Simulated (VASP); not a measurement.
Input of a VASP 6.6.1 run:

The input INCAR:

```
SYSTEM = TiTeS
PREC = Accurate
ENCUT = 600
EDIFF = 1E-7
ISMEAR = 0
SIGMA = 0.05
LREAL = .FALSE.
LASPH = .TRUE.
NELM = 80
ALGO = Normal
ISIF = 3
LWAVE = .FALSE.
LCHARG = .FALSE.
METAGGA = R2SCAN
LMIXTAU = .TRUE.
IBRION = 2
NSW = 60
EDIFFG = -0.005
```

KPOINTS

```
regular mesh
0
G
  9 9 4
  0 0 0
```

Contents of POSCAR:

```
TiTeS
1.0
    3.6035012298      0.0000000000      0.0000000000
   -1.8017506149      3.1207236076      0.0000000000
    0.0000000000      0.0000000000      6.5255863808
Te Ti S
1 1 1
Direct
    0.0000000000      0.0000000000      0.7470097000
    0.3333333333      0.6666666667      0.0332652300
    0.6666666667      0.3333333333      0.2197240700
```

Potentials or basis: VASP PAW PBE potentials, release 64 (Te, Ti_sv, S).

The run is started by

```sh
$ cat potpaw_PBE.64/Te/POTCAR potpaw_PBE.64/Ti_sv/POTCAR potpaw_PBE.64/S/POTCAR > POTCAR
$ mpirun -np 1 vasp_std > vasp.out
```

(1) What does it give for the relaxed volume?

(2) What does it give for the relaxed cell?

Results:

(1) 24.63 Å³/atom.

(2) a = 3.608 Å, b = 3.608 Å, c = 6.553 Å, α = 90.00°, β = 90.00°, γ = 120.00°.

Caveat: the PAW data sets were made with another functional, which shifts forces and pressure a little.

The r2SCAN cell relaxation behind this (3 atoms in its input) took 22 min (wall time) on one MPI rank of AMD EPYC 9R45 (Zen 5). The host was shared with other jobs, which can slow a run.
